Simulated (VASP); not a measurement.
# ScZn3 (Fm-3m) in VASP: a series of runs

ScZn3 is run at these levels: PBEsol; tasks: single point, relaxation of cell and atoms.

Everything below comes from runs of VASP 6.6.1. Logs are shortened: lines on timing, memory, paths and dates and some standing lists are left out, and cuts for length are marked.

### 1 The cell of the first run

It takes space group Fm-3m (No. 225, cubic). Conventional cell: a = 6.260 Å, b = 6.260 Å, c = 6.260 Å, α = 90.00°, β = 90.00°, γ = 90.00°. Within 3.6 Å of Sc (site symmetry m-3m) lie 14 Zn at 2.71 to 3.13 Å. Zn (site symmetry -43m) has 4 Sc at 2.71 Å and 10 Zn at 2.71 to 3.13 Å within 3.6 Å. Zn (site symmetry m-3m) has 8 Zn at 2.71 Å and 6 Sc at 3.13 Å within 3.6 Å.

### 2 Single point, PBEsol

Input file INCAR:

```
PREC = Accurate
ENCUT = 500
EDIFF = 1E-6
ISMEAR = -1
SIGMA = 0.1
LREAL = False
LASPH = True
NELM = 120
ALGO = Normal
ISIF = 2
LWAVE = False
LCHARG = True
GGA = PS
LELF = True
LVHAR = True
NBANDS = 32
GGA_COMPAT = False
```

Input file KPOINTS:

```
regular mesh
0
Gamma
  11 11 11
```

Input file POSCAR:

```
ScZn3
1.0
    0.0000000000      3.1301522707      3.1301522707
    3.1301522707      0.0000000000      3.1301522707
    3.1301522707      3.1301522707      0.0000000000
Sc Zn
1 3
Direct
    0.0000000000      0.0000000000      0.0000000000
    0.2500000000      0.2500000000      0.2500000000
    0.7500000000      0.7500000000      0.7500000000
    0.5000000000      0.5000000000      0.5000000000
```

Potentials or basis: VASP PAW PBE potentials, release 64 (Sc_sv, Zn).

The run is started by

```console
$ cat potpaw_PBE.64/Sc_sv/POTCAR potpaw_PBE.64/Zn/POTCAR > POTCAR
$ mpirun -np 1 vasp_std > vasp.out
```

OUTCAR:

```text
PREC = Accurate
   ENCUT = 500
   EDIFF = 1E-6
   ISMEAR = -1
   LREAL = False
   LASPH = True
   NELM = 120
   ISIF = 2
   GGA = PS

 ion  position               nearest neighbor table
   1  0.000  0.000  0.000-   3 2.71   3 2.71   3 2.71   2 2.71   3 2.71   2 2.71   2 2.71   2 2.71
                             4 3.13   4 3.13   4 3.13   4 3.13   4 3.13   4 3.13
   2  0.250  0.250  0.250-   1 2.71   1 2.71   1 2.71   1 2.71   4 2.71   4 2.71   4 2.71   4 2.71

   3  0.750  0.750  0.750-   4 2.71   4 2.71   4 2.71   1 2.71   4 2.71   1 2.71   1 2.71   1 2.71

   4  0.500  0.500  0.500-   2 2.71   2 2.71   2 2.71   2 2.71   3 2.71   3 2.71   3 2.71   3 2.71
                             1 3.13   1 3.13   1 3.13   1 3.13   1 3.13   1 3.13

  LATTYP: Found a face centered cubic cell.
 ALAT       =     6.2603045414

  Lattice vectors:

 A1 = (   0.0000000000,   3.1301522707,   3.1301522707)
 A2 = (   3.1301522707,   0.0000000000,   3.1301522707)
 A3 = (   3.1301522707,   3.1301522707,   0.0000000000)

Analysis of symmetry for initial positions (statically):
=====================================================================
 Subroutine PRICEL returns:
 Original cell was already a primitive cell.

 Routine SETGRP: Setting up the symmetry group for a
 face centered cubic supercell.

 Subroutine GETGRP returns: Found 48 space group operations
 (whereof 48 operations were pure point group operations)
 out of a pool of 48 trial point group operations.

The static configuration has the point symmetry O_h .

Analysis of symmetry for dynamics (positions and initial velocities):
=====================================================================
 Subroutine PRICEL returns:
 Original cell was already a primitive cell.

 Routine SETGRP: Setting up the symmetry group for a
 face centered cubic supercell.

 Subroutine GETGRP returns: Found 48 space group operations
 (whereof 48 operations were pure point group operations)
 out of a pool of 48 trial point group operations.

The dynamic configuration has the point symmetry O_h .

 Subroutine INISYM returns: Found 48 space group operations
 (whereof 48 operations are pure point group operations),
 and found     1 'primitive' translations

----------------------------------------------------------------------------------------

                                     Primitive cell

  volume of cell :      61.3375

  direct lattice vectors                    reciprocal lattice vectors
     0.000000000  3.130152271  3.130152271    -0.159736638  0.159736638  0.159736638
     3.130152271  0.000000000  3.130152271     0.159736638 -0.159736638  0.159736638
     3.130152271  3.130152271  0.000000000     0.159736638  0.159736638 -0.159736638

  length of vectors
     4.426703794  4.426703794  4.426703794     0.276671973  0.276671973  0.276671973

  position of ions in fractional coordinates (direct lattice)
     0.000000000  0.000000000  0.000000000
     0.250000000  0.250000000  0.250000000
     0.750000000  0.750000000  0.750000000
     0.500000000  0.500000000  0.500000000

  ion indices of the primitive-cell ions
   primitive index   ion index
                 1           1
                 2           2
                 3           3
                 4           4

----------------------------------------------------------------------------------------

 KPOINTS: regular mesh

Automatic generation of k-mesh.
 Grid dimensions read from file:
 generate k-points for:   11   11   11

 Generating k-lattice:

  Cartesian coordinates                     Fractional coordinates (reciprocal lattice)
    -0.014521513  0.014521513  0.014521513     0.090909091  0.000000000  0.000000000
     0.014521513 -0.014521513  0.014521513     0.000000000  0.090909091  0.000000000
     0.014521513  0.014521513 -0.014521513     0.000000000  0.000000000  0.090909091

  Length of vectors
     0.025151998  0.025151998  0.025151998

  Shift w.r.t. Gamma in fractional coordinates (k-lattice)
     0.000000000  0.000000000  0.000000000

 Subroutine IBZKPT returns following result:
 ===========================================

 Found     56 irreducible k-points:

 Following reciprocal coordinates:
            Coordinates               Weight
  0.000000  0.000000  0.000000      1.000000
  0.090909  0.000000  0.000000      8.000000
  0.181818  0.000000  0.000000      8.000000
  0.272727  0.000000  0.000000      8.000000
  0.363636  0.000000  0.000000      8.000000
  0.454545  0.000000  0.000000      8.000000
[... 16 lines left out ...]
 -0.272727  0.181818  0.000000     24.000000
 -0.181818  0.181818  0.000000     12.000000
 [... further k-points ...]
   k-points           NKPTS =     56   k-points in BZ     NKDIM =     56   number of bands    NBANDS=     32
   number of dos      NEDOS =    301   number of ions     NIONS =      4
   total plane-waves  NPLWV =  32768
   dimension x,y,z NGX =    32 NGY =   32 NGZ =   32
   dimension x,y,z NGXF=    64 NGYF=   64 NGZF=   64
   ions per type =               1   3
   NGX,Y,Z   is equivalent  to a cutoff of  12.02, 12.02, 12.02 a.u.
   NGXF,Y,Z  is equivalent  to a cutoff of  24.04, 24.04, 24.04 a.u.
 SYSTEM =  unknown system
   PREC   = accura    normal or accurate (medium, high low for compatibility)
   ISTART =      0    job   : 0-new  1-cont  2-samecut
   ICHARG =      2    charge: 1-file 2-atom 10-const
   ISPIN  =      1    spin polarized calculation?
   LNONCOLLINEAR =      F non collinear calculations
   LSORBIT =      F    spin-orbit coupling
   LASPH  =      T    aspherical Exc in radial PAW
   ENCUT  =  500.0 eV  36.75 Ry    6.06 a.u.   8.07  8.07  8.07*2*pi/ulx,y,z
   NELM   =    120;   NELMIN=  2; NELMDL= -5     # of ELM steps
   EDIFF  = 0.1E-05   stopping-criterion for ELM
   LREAL  =      F    real-space projection
   EDIFFG = 0.1E-04   stopping-criterion for IOM
   NSW    =      0    number of steps for IOM
   IBRION =     -1    ionic relax: 0-MD 1-quasi-New 2-CG
   NFREE  =      0    steps in history (QN), initial steepest desc. (CG)
   ISIF   =      2    stress and relaxation
   ISYM   =      2    0-nonsym 1-usesym 2-fastsym
   POTIM  = 0.5000    time-step for ionic-motion
   TEBEG  =    0.0;   TEEND  =   0.0 temperature during run
   PSTRESS=    0.0 pullay stress
   NELECT =      47.0000    total number of electrons
   NUPDOWN=      -1.0000    fix difference up-down
   EMIN   =  10.00;   EMAX   =-10.00  energy-range for DOS
   EFERMI =   0.00;   METHOD = LEGACY
   ISMEAR =    -1;   SIGMA  =   0.10  broadening in eV -4-tet -1-fermi 0-gaus
   EFERMI_NEDOS =   21; number of points for ismear=-14 and -15
   IALGO  =     38    algorithm
   IMIX   =      4    mixing-type and parameters
     AMIX     =   0.40;   BMIX     =  1.00
     AMIX_MAG =   1.60;   BMIX_MAG =  1.00
  volume/ion in A,a.u.               =      15.33       103.48
  Fermi-wavevector in a.u.,A,eV,Ry     =   1.498070  2.830941 30.534365  2.244212
  Thomas-Fermi vector in A             =   2.609876
   LORBIT       =      0    0 simple, 1 ext, 2 COOP (PROOUT), +10 PAW based schemes
   GGA     = PS    functional components
   LHFCALC =     F    Hartree Fock is set to
   AEXX    =    0.0000 exact exchange contribution
   IVDW    =     0    specifies the selected vdW correction
   LEPSILON=     F    determine dielectric tensor
   LRPA    =     F    only Hartree local field effects (RPA)
 non-spin polarized calculation
  energy-cutoff  :      500.00
  volume of cell :       61.34
 maximum number of plane-waves:      1576
   NGX = 17   NGY = 17   NGZ = 17

 number of electron      46.9999969 magnetization

 Free energy of the ion-electron system (eV)
  ---------------------------------------------------
  ext. energy  EPLUGINS =         0.00000000
  ---------------------------------------------------
  free energy    TOTEN  =       -12.62206808 eV

  energy without entropy =      -12.58367214  energy(sigma->0) =      -12.60287011

 E-fermi :   4.0434     XC(G=0): -11.8012

 val. band max:        4.0337206367   @ k =  -0.3636   0.4545   0.1818
 cond. band min:       4.0511880651   @ k =  -0.4545   0.3636   0.1818
 fundamental gap:      0.0174674284
 Fermi energy:         4.0434173564

 k-point     1 :       0.0000    0.0000    0.0000
  band No.  band energies     occupation
      1     -45.2570      2.00000
      2     -24.0430      2.00000
      3     -24.0430      2.00000
      4     -24.0430      2.00000
      5      -5.6305      2.00000
      6      -4.0879      2.00000
[... 24 lines left out ...]
     31      10.4469      0.00000
     32      10.4469      0.00000

 k-point     2 :       0.0909    0.0000    0.0000
  band No.  band energies     occupation
      1     -45.2570      2.00000
      2     -24.0450      2.00000
      3     -24.0433      2.00000
      4     -24.0433      2.00000
      5      -5.5273      2.00000
      6      -4.0689      2.00000
[... 24 lines left out ...]
     31       9.6974      0.00000
     32       9.9132      0.00000

 k-point     3 :       0.1818    0.0000    0.0000
  band No.  band energies     occupation
      1     -45.2567      2.00000
      2     -24.0502      2.00000
      3     -24.0440      2.00000
      4     -24.0440      2.00000
      5      -5.2266      2.00000
      6      -4.0149      2.00000
[... 24 lines left out ...]
     31       9.1708      0.00000
     32       9.1708      0.00000

 k-point     4 :       0.2727    0.0000    0.0000
  band No.  band energies     occupation
      1     -45.2564      2.00000
      2     -24.0569      2.00000
      3     -24.0449      2.00000
      4     -24.0449      2.00000
      5      -4.7633      2.00000
      6      -3.9339      2.00000
[... 654 lines left out ...]
     31      10.3358      0.00000
     32      12.0784      0.00000

 k-point    23 :      -0.2727    0.1818    0.0000
  band No.  band energies     occupation
      1     -45.2560      2.00000
      2     -24.0603      2.00000
      3     -24.0505      2.00000
      4     -24.0458      2.00000
      5      -4.2477      2.00000
      6      -3.9452      2.00000
[... 24 lines left out ...]
     31      10.2673      0.00000
     32      11.4327      0.00000

 k-point    24 :      -0.1818    0.1818    0.0000
  band No.  band energies     occupation
      1     -45.2562      2.00000
      2     -24.0564      2.00000
      3     -24.0483      2.00000
      4     -24.0448      2.00000
      5      -4.6331      2.00000
      6      -3.9491      2.00000
[... 24 lines left out ...]
     31       9.8082      0.00000
     32      10.7656      0.00000

 [... further k-points ...]

------------------------ aborting loop because EDIFF is reached ----------------------------------------

  FORCE on cell =-STRESS in cart. coord.  units (eV):
  Direction    XX          YY          ZZ          XY          YZ          ZX
  --------------------------------------------------------------------------------------
  -------------------------------------------------------------------------------------
  Total        0.0948947      0.0948947      0.0948947      0.0000000      0.0000000     -0.0000000
  in kB        2.4787117      2.4787117      2.4787117      0.0000000      0.0000000     -0.0000000
  external PRESSURE =       2.4787117 kB  Pullay stress =       0.0000000 kB

 VOLUME and BASIS-vectors are now :
 -----------------------------------------------------------------------------
  energy-cutoff  :      500.00
  volume of cell :       61.34
      direct lattice vectors                 reciprocal lattice vectors
     0.000000000  3.130152271  3.130152271    -0.159736638  0.159736638  0.159736638
     3.130152271  0.000000000  3.130152271     0.159736638 -0.159736638  0.159736638
     3.130152271  3.130152271  0.000000000     0.159736638  0.159736638 -0.159736638

 POSITION                                       TOTAL-FORCE (eV/Angst)
 -----------------------------------------------------------------------------------
      0.00000      0.00000      0.00000        -0.000000     -0.000000     -0.000000
      1.56508      1.56508      1.56508        -0.000000     -0.000000     -0.000000
      4.69523      4.69523      4.69523         0.000000      0.000000      0.000000
      3.13015      3.13015      3.13015        -0.000000     -0.000000     -0.000000
 -----------------------------------------------------------------------------------
    total drift:                                0.000000     -0.000000      0.000000

  FREE ENERGIE OF THE ION-ELECTRON SYSTEM (eV)
  ---------------------------------------------------
  free  energy   TOTEN  =       -12.6220680816 eV

  energy  without entropy=      -12.5836721377  energy(sigma->0) =      -12.60287011
```

It took 36 s on 1 thread of Intel Xeon 6975P-C (Granite Rapids), shared host; peak memory 0.23 GiB.

Results:

```yaml
Free_energy: -12.6221 eV
Pressure: 0.2 GPa
Band_gap_on_the_k_mesh: zero (an odd number of electrons rules out a gap without spin polarisation)
```

Levels at points of the mesh, in eV from the Fermi level:
```
           k point  band 21  band 22  band 23  band 24  band 25  band 26
(0.00, 0.00, 0.00)    -0.91    -0.91    -0.91     1.53     1.53     1.61
```

Caveat: the PAW data sets were made with another functional, which shifts forces and pressure a little.

### 3 Relaxation of cell and atoms, PBEsol

This run uses another cell than the first one, of 15.72 Å³/atom.

Input file INCAR:

```
PREC     = Accurate       # precision mode
ENCUT    = 500            # plane-wave cutoff, eV
EDIFF    = 1E-7           # SCF threshold, eV
ISMEAR   = -1             # smearing method
SIGMA    = 0.1            # smearing width, eV
LREAL    = False          # projectors in reciprocal space
LASPH    = True           # aspherical terms in the spheres
NELM     = 120            # most SCF steps
ALGO     = Normal         # electronic algorithm
ISIF     = 3              # what is computed and relaxed
LWAVE    = False          # write WAVECAR
LCHARG   = False          # write CHGCAR
GGA      = PS             # functional
IBRION   = 2              # ionic algorithm
NSW      = 60             # ionic steps
EDIFFG   = -0.02          # ionic threshold
GGA_COMPAT= False        
NELMIN   = 4
```

Input file KPOINTS:

```
Automatic mesh
0
Gamma
  11 11 11
```

Input file POSCAR:

```
ScZn3
1.0
    0.0000000000      3.1563900000      3.1563900000
    3.1563900000      0.0000000000      3.1563900000
    3.1563900000      3.1563900000      0.0000000000
Sc Zn
1 3
Direct
    0.0000000000      0.0000000000      0.0000000000
    0.2500000000      0.2500000000      0.2500000000
    0.7500000000      0.7500000000      0.7500000000
    0.5000000000      0.5000000000      0.5000000000
```

Potentials or basis: VASP PAW PBE potentials, release 64 (Sc_sv, Zn).

The run is started by

```console
$ cat potpaw_PBE.64/Sc_sv/POTCAR potpaw_PBE.64/Zn/POTCAR > POTCAR
$ mpirun -np 1 vasp_std > vasp.out
```

Wall time 2.2 min (1 thread of Intel Xeon 6975P-C (Granite Rapids), shared host); peak memory 0.26 GiB.

Results (log left out):

| Quantity | Value |
| --- | --- |
| Free energy | -12.6228 eV |
| Relaxed volume | 15.39 Å³/atom |
| Relaxed cell | a = 4.432 Å, b = 4.432 Å, c = 4.432 Å, α = 60.00°, β = 60.00°, γ = 60.00° |
| Space group after relaxing (to 0.1 Å) | Fm-3m (No. 225) |
| Energy gained by relaxing | 2.0 meV/atom |
| Ionic steps | 3 |
| Pressure after relaxing | 0.0 GPa |
| Band gap on the k mesh | zero (an odd number of electrons rules out a gap without spin polarisation) |

The path:
```tsv
step	energy change (eV)	largest force (eV/Å)	pressure (GPa)	volume (Å³)
1	0.0000	0.0000	-1.86	62.89
2	-0.0074	0.0000	0.50	61.24
3	-0.0078	0.0000	0.02	61.57
```

Final structure:
```yaml
crystal:
  lattice:
    - [0.00000, 3.13407, 3.13407]
    - [3.13407, 0.00000, 3.13407]
    - [3.13407, 3.13407, 0.00000]
  atoms:
    - { symbol: Sc, position: [0.00000, 0.00000, 0.00000] }
    - { symbol: Zn, position: [0.25000, 0.25000, 0.25000] }
    - { symbol: Zn, position: [0.75000, 0.75000, 0.75000] }
    - { symbol: Zn, position: [0.50000, 0.50000, 0.50000] }
```

Levels at points of the mesh, in eV from the Fermi level:
| k point | band 20 | band 21 | band 22 | band 23 | band 24 | band 25 | band 26 | band 27 |
| --- | --- | --- | --- | --- | --- | --- | --- | --- |
| (0.00, 0.00, 0.00) | -7.15 | -0.90 | -0.90 | -0.90 | 1.52 | 1.52 | 1.59 | 2.92 |

Caveat: the PAW data sets were made with another functional, which shifts forces and pressure a little.
